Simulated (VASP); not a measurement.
**Core-hole spectrum of Ta2N**

What does the core hole do to the absorption edge in Ta2N? The cell has space group P-3m1, a computed entry that need not be the common form of this compound. The start is a computed cell from the Materials Project.

Calculated with VASP 6.6.1; PBE; plane waves and PAW (N, Ta_pv, N), in the first sound run; inputs show where later runs differ.

### 1. The starting structure

Symmetry: P-3m1, No. 164, trigonal system. Conventional cell: a = 3.113 Å, b = 3.113 Å, c = 4.870 Å, α = 90.00°, β = 90.00°, γ = 120.00°. Nearest to N lie 6 Ta at 2.18 Å. Nearest to Ta lie 3 N at 2.18 Å. Farther neighbours and most contacts between anions are not listed.

As a file:

```cif
data_structure
_symmetry_space_group_name_H-M 'P 1'
_symmetry_Int_Tables_number 1
_cell_length_a 5.7797
_cell_length_b 5.7797
_cell_length_c 6.2257
_cell_angle_alpha 74.378
_cell_angle_beta 105.622
_cell_angle_gamma 65.174
_cell_volume 163.47
loop_
_atom_site_label
_atom_site_type_symbol
_atom_site_fract_x
_atom_site_fract_y
_atom_site_fract_z
_atom_site_occupancy
N1 N 0.50000 0.50000 0.50000 1
Ta2 Ta 0.20598 0.53931 0.16667 1
Ta3 Ta 0.70598 0.03931 0.16667 1
Ta4 Ta 0.20598 0.53931 0.66667 1
Ta5 Ta 0.70598 0.03931 0.66667 1
Ta6 Ta 0.79402 0.46069 0.33333 1
Ta7 Ta 0.29402 0.96069 0.33333 1
Ta8 Ta 0.79402 0.46069 0.83333 1
Ta9 Ta 0.29402 0.96069 0.83333 1
N10 N 0.00000 0.00000 0.50000 1
N11 N 0.50000 0.50000 0.00000 1
N12 N 0.00000 0.00000 0.00000 1
```

### 2. Supercell without a hole

The cell without a hole gives, with ICORELEVEL = 1, the Kohn-Sham core levels of the initial state. It is a supercell, which puts a hole 5.8 Å from its nearest image.

INCAR

```
SYSTEM = Ta2N
PREC = Accurate
ENCUT = 400
EDIFF = 1E-05
NELM = 100
ISMEAR = 0
SIGMA = 0.05
LREAL = .FALSE.
ALGO = Normal
GGA = PE
NBANDS = 66
LASPH = .TRUE.
LWAVE = .FALSE.
LCHARG = .FALSE.
KPAR = 2
NCORE = 4
ICORELEVEL = 1
```

POSCAR

```
Ta2N
1.0
   -3.1128615060      0.0000000000     -4.8698410000
    3.1128615060      0.0000000000     -4.8698410000
    3.1128615060     -5.3916342852      0.0000000000
N Ta N
1 8 3
Direct
    0.5000000000      0.5000000000      0.5000000000
    0.2059778333      0.5393111666      0.1666666667
    0.7059778334      0.0393111667      0.1666666667
    0.2059778333      0.5393111666      0.6666666667
    0.7059778334      0.0393111667      0.6666666667
    0.7940221667      0.4606888333      0.3333333334
    0.2940221667      0.9606888334      0.3333333334
    0.7940221666      0.4606888334      0.8333333334
    0.2940221666      0.9606888334      0.8333333334
    0.0000000000      0.0000000000      0.5000000000
    0.5000000000      0.5000000000      0.0000000000
    0.0000000000      0.0000000000      0.0000000000
```

KPOINTS

```
Automatic mesh
0
Gamma
3 3 3
0 0 0
```

PAW data sets: N, Ta_pv and N (PBE family, release 64).

On the command line:

```
> mpirun -np 8 vasp_std
```

What it wrote:

```text
[banner, memory and clock lines left out]
running    8 mpi-ranks, on    1 nodes
 distrk:  each k-point on    4 cores,    2 groups
 distr:  one band on    4 cores,    1 groups

 POSCAR found type information on POSCAR N TaN
 POSCAR found :  3 types and      12 ions
 LDA part: xc-table for (Slater+PW92), standard interpolation
 POSCAR, INCAR and KPOINTS ok, starting setup
 FFT: planning ... GRIDC
 FFT: planning ... GRID_SOFT
 FFT: planning ... GRID
 WAVECAR not read
 entering main loop
       N       E                     dE             d eps       ncg     rms          rms(c)
DAV:   1     0.101965753499E+04    0.10197E+04   -0.51009E+04  1320   0.143E+03
DAV:   2    -0.767683559112E+02   -0.10964E+04   -0.10652E+04  1466   0.460E+02
DAV:   3    -0.148506639612E+03   -0.71738E+02   -0.70018E+02  1652   0.108E+02
DAV:   4    -0.150550646222E+03   -0.20440E+01   -0.20038E+01  1608   0.169E+01
DAV:   5    -0.150610653614E+03   -0.60007E-01   -0.59605E-01  1656   0.232E+00    0.527E+01
DAV:   6    -0.138909901151E+03    0.11701E+02   -0.70912E+01  1630   0.295E+01    0.253E+01
DAV:   7    -0.137758150855E+03    0.11518E+01   -0.63262E+00  1536   0.977E+00    0.126E+01
DAV:   8    -0.137618367616E+03    0.13978E+00   -0.13046E+00  1528   0.466E+00    0.123E+00
DAV:   9    -0.137577160190E+03    0.41207E-01   -0.39646E-01  1632   0.210E+00    0.629E-01
DAV:  10    -0.137573084634E+03    0.40756E-02   -0.69863E-02  1624   0.938E-01    0.179E-01
DAV:  11    -0.137572365814E+03    0.71882E-03   -0.40802E-03  1600   0.241E-01    0.493E-02
DAV:  12    -0.137572403323E+03   -0.37509E-04   -0.69257E-04  1560   0.813E-02    0.261E-02
DAV:  13    -0.137572391077E+03    0.12246E-04   -0.94964E-05  1328   0.336E-02    0.680E-03
DAV:  14    -0.137572389632E+03    0.14447E-05   -0.53349E-06   944   0.129E-02
   1 F= -.13757239E+03 E0= -.13757067E+03  d E =-.344568E-02
```

Elapsed: 9.6 s, on 8 MPI ranks of AMD EPYC 9R45, shared host; peak memory 1.1 GiB; 67 s of CPU time.

Lines that name or quote the potential files are left out of all logs, and their timing lines are given in words.

From OUTCAR (step 2):

```text
ion  position               nearest neighbor table
   1  0.500  0.500  0.500-   5 2.18   6 2.18   2 2.18   8 2.18   7 2.18   4 2.18
   2  0.206  0.539  0.167-   1 2.18  12 2.18  11 2.18   7 2.99   8 2.99   6 2.99   9 3.06   6 3.06
                             7 3.06   5 3.11   4 3.11   4 3.11   5 3.11   3 3.11   3 3.11
   3  0.706  0.039  0.167-  10 2.18  11 2.18  12 2.18   7 2.99   9 2.99   6 2.99   8 3.06   6 3.06
                             7 3.06   5 3.11   4 3.11   5 3.11   4 3.11   2 3.11   2 3.11
   4  0.206  0.539  0.667-  11 2.18  10 2.18   1 2.18   9 2.99   6 2.99   8 2.99   8 3.06   7 3.06
                             9 3.06   3 3.11   2 3.11   2 3.11   3 3.11   5 3.11   5 3.11
   5  0.706  0.039  0.667-  12 2.18   1 2.18  10 2.18   7 2.99   8 2.99   9 2.99   9 3.06   6 3.06
                             8 3.06   3 3.11   2 3.11   3 3.11   2 3.11   4 3.11   4 3.11
   6  0.794  0.461  0.333-  10 2.18   1 2.18  11 2.18   4 2.99   2 2.99   3 2.99   5 3.06   3 3.06
                             2 3.06   8 3.11   9 3.11   7 3.11   9 3.11   8 3.11   7 3.11
   7  0.294  0.961  0.333-  10 2.18   1 2.18  12 2.18   2 2.99   5 2.99   3 2.99   3 3.06   4 3.06
                             2 3.06   6 3.11   9 3.11   8 3.11   8 3.11   9 3.11   6 3.11
   8  0.794  0.461  0.833-  11 2.18   1 2.18  12 2.18   2 2.99   4 2.99   5 2.99   3 3.06   5 3.06
                             4 3.06   6 3.11   7 3.11   9 3.11   9 3.11   7 3.11   6 3.11
   9  0.294  0.961  0.833-  12 2.18  10 2.18  11 2.18   4 2.99   3 2.99   5 2.99   5 3.06   2 3.06
                             4 3.06   6 3.11   7 3.11   8 3.11   8 3.11   7 3.11   6 3.11
  10  0.000  0.000  0.500-   3 2.18   5 2.18   6 2.18   7 2.18   9 2.18   4 2.18
  11  0.500  0.500  0.000-   8 2.18   3 2.18   4 2.18   6 2.18   9 2.18   2 2.18
  12  0.000  0.000  0.000-   9 2.18   5 2.18   3 2.18   8 2.18   2 2.18   7 2.18

  LATTYP: Found a face centered orthorhombic cell.
 ALAT       =     6.2257230120
 B/A-ratio  =     1.5644258476
 C/A-ratio  =     1.7320508075

 Subroutine GETGRP returns: Found  4 space group operations
 (whereof  2 operations were pure point group operations)

The static configuration has the point symmetry S_2 .
 The point group associated with its full space group is C_2h.

 Found     10 irreducible k-points:

   k-points           NKPTS =     10   k-points in BZ     NKDIM =     10   number of bands    NBANDS=     66

   dimension x,y,z NGX =    40 NGY =   40 NGZ =   42
   dimension x,y,z NGXF=    80 NGYF=   80 NGZF=   84

   ENCUT  =  400.0 eV  29.40 Ry    5.42 a.u.   9.43  9.43 10.15*2*pi/ulx,y,z

   NELECT =     108.0000    total number of electrons

 k-points in reciprocal lattice and weights: Automatic mesh
   0.00000000  0.00000000  0.00000000       0.037
   0.33333333 -0.00000000 -0.00000000       0.148
  -0.00000000  0.33333333  0.00000000       0.148
   0.33333333  0.33333333  0.00000000       0.074
  -0.33333333  0.33333333  0.00000000       0.148
   0.00000000  0.00000000  0.33333333       0.074
   0.33333333 -0.00000000  0.33333333       0.148
   0.33333333  0.33333333  0.33333333       0.074
   0.33333333  0.33333333 -0.33333333       0.074
  -0.33333333  0.33333333  0.33333333       0.074

 the core state eigenenergies are
   1-  1s   -371.2579
   2-  1s -67331.2448  2s -11557.0085  2p -10124.1852  3s  -2638.5474  3p  -2212.5896
       3d  -1716.3226  4s   -528.6159  4p   -388.9343  4d   -210.3266  4f    -12.9673
       5s    -61.1790
   3-  1s -67331.2448  2s -11557.0084  2p -10124.1851  3s  -2638.5473  3p  -2212.5895
       3d  -1716.3226  4s   -528.6158  4p   -388.9342  4d   -210.3265  4f    -12.9672
       5s    -61.1790
   4-  1s -67331.2448  2s -11557.0085  2p -10124.1852  3s  -2638.5474  3p  -2212.5896
       3d  -1716.3226  4s   -528.6159  4p   -388.9343  4d   -210.3266  4f    -12.9673
       5s    -61.1790
   5-  1s -67331.2448  2s -11557.0085  2p -10124.1852  3s  -2638.5474  3p  -2212.5896
       3d  -1716.3226  4s   -528.6159  4p   -388.9343  4d   -210.3266  4f    -12.9673
       5s    -61.1790
   6-  1s -67331.2448  2s -11557.0085  2p -10124.1852  3s  -2638.5474  3p  -2212.5896
       3d  -1716.3226  4s   -528.6159  4p   -388.9343  4d   -210.3266  4f    -12.9673
       5s    -61.1790
   7-  1s -67331.2448  2s -11557.0085  2p -10124.1852  3s  -2638.5474  3p  -2212.5896
       3d  -1716.3226  4s   -528.6159  4p   -388.9343  4d   -210.3266  4f    -12.9673
       5s    -61.1790
   8-  1s -67331.2448  2s -11557.0085  2p -10124.1852  3s  -2638.5474  3p  -2212.5896
       3d  -1716.3226  4s   -528.6159  4p   -388.9343  4d   -210.3266  4f    -12.9673
       5s    -61.1790
   9-  1s -67331.2448  2s -11557.0084  2p -10124.1851  3s  -2638.5473  3p  -2212.5895
       3d  -1716.3226  4s   -528.6158  4p   -388.9342  4d   -210.3265  4f    -12.9672
       5s    -61.1790
  10-  1s   -371.2579
  11-  1s   -371.2579
  12-  1s   -371.2579

 E-fermi :   7.4651

 k-point     1 :       0.0000    0.0000    0.0000
  band No.  band energies     occupation
    ...
     51       6.8122      2.00000
     52       7.2023      2.00000
     53       7.2023      2.00000
     54       7.2387      2.00000
     55       7.2402      2.00000
     56       7.7368      0.00000
     57       7.7440      0.00000
     58       7.7525      0.00000
     59       8.1824      0.00000
     60       8.1824      0.00000
    ...

 k-point     2 :       0.3333   -0.0000   -0.0000
  band No.  band energies     occupation
    ...
     50       5.6008      2.00000
     51       5.9204      2.00000
     52       6.2944      2.00000
     53       6.7516      2.00000
     54       7.4886      0.50563
     55       7.7431      0.00000
     56       8.1728      0.00000
     57       8.5192      0.00000
     58       8.5889      0.00000
     59       8.7937      0.00000
    ...

 k-point     3 :      -0.0000    0.3333    0.0000
  band No.  band energies     occupation
    ...
     50       5.5033      2.00000
     51       5.6806      2.00000
     52       6.3836      2.00000
     53       6.9758      2.00000
     54       7.3624      1.99632
     55       7.6389      0.00000
     56       7.7804      0.00000
     57       7.8473      0.00000
     58       7.8635      0.00000
     59       7.9514      0.00000
    ...

  Total       -2.8485614     -4.6084987     -0.9282860      0.0000000      0.5617828      0.0000000
  in kB      -27.9197269    -45.1694755     -9.0984497      0.0000000      5.5062254      0.0000000
  external PRESSURE =     -27.3958840 kB  Pullay stress =       0.0000000 kB

  energy-cutoff  :      400.00
  volume of cell :      163.47
      direct lattice vectors                 reciprocal lattice vectors
    -3.112861506  0.000000000 -4.869841000    -0.160623914 -0.092736260 -0.102672757
     3.112861506  0.000000000 -4.869841000     0.160623914  0.092736260 -0.102672757
     3.112861506 -5.391634285  0.000000000     0.000000000 -0.185472520  0.000000000

 POSITION                                       TOTAL-FORCE (eV/Angst)
 -----------------------------------------------------------------------------------
      1.55643     -2.69582     -4.86984        -0.000000      0.000000      0.000000
      1.55643     -0.89861     -3.62944        -0.000000      0.319236      0.051370
     -1.55643     -0.89861     -3.62944        -0.000000      0.319278      0.051417
      3.11286     -3.59442     -3.62944        -0.000041      0.319115      0.051426
      0.00000     -3.59442     -3.62944         0.000041      0.319115      0.051426
     -0.00000     -1.79721     -6.11024         0.000041     -0.319115     -0.051426
      3.11286     -1.79721     -6.11024        -0.000041     -0.319115     -0.051426
      1.55643     -4.49303     -6.11024         0.000000     -0.319236     -0.051370
      4.66929     -4.49303     -6.11024         0.000000     -0.319278     -0.051417
      1.55643     -2.69582      0.00000        -0.000000      0.000000      0.000000
      0.00000      0.00000     -4.86984        -0.000000      0.000000      0.000000
      0.00000      0.00000      0.00000        -0.000000      0.000000      0.000000
 -----------------------------------------------------------------------------------
    total drift:                               -0.000000      0.000000      0.000000

  FREE ENERGIE OF THE ION-ELECTRON SYSTEM (eV)
  ---------------------------------------------------
  free  energy   TOTEN  =      -137.5723896319 eV

  energy  without entropy=     -137.5689439503  energy(sigma->0) =     -137.57066679

[... 3 further parts left out ...]
```

The k-mesh is coarse for a metal. These are scalar-relativistic Kohn-Sham levels of the ground state, with no core hole, so they are not binding energies.

Numbers from this step:

```yaml
free_energy_toten: -137.5724 eV
energy_at_zero_smearing: -137.5707 eV
fermi_energy: 7.465 eV
pressure: -2.740 GPa
```

The two shallowest core shells, for the first atom of each element alone. Core levels, by row:

```csv
atom,shell,level below the Fermi level (eV)
N1,1s,378.7
Ta2,5s,68.64
Ta2,4f,20.43
```

[end of part 1 of 2]

[Lines on the potential files, build, host, timing and source positions are cut from VASP's logs without a mark.]

[Logs are printed without paths, hosts, clocks, repeated set-up lines and the standing remarks that a program may print on its own settings, such as how far it seeks lower states.]

[Hosts, paths, dates, database ids (printed as entryN), source tags and the programs' standing remarks are cut or masked in the printed files.]
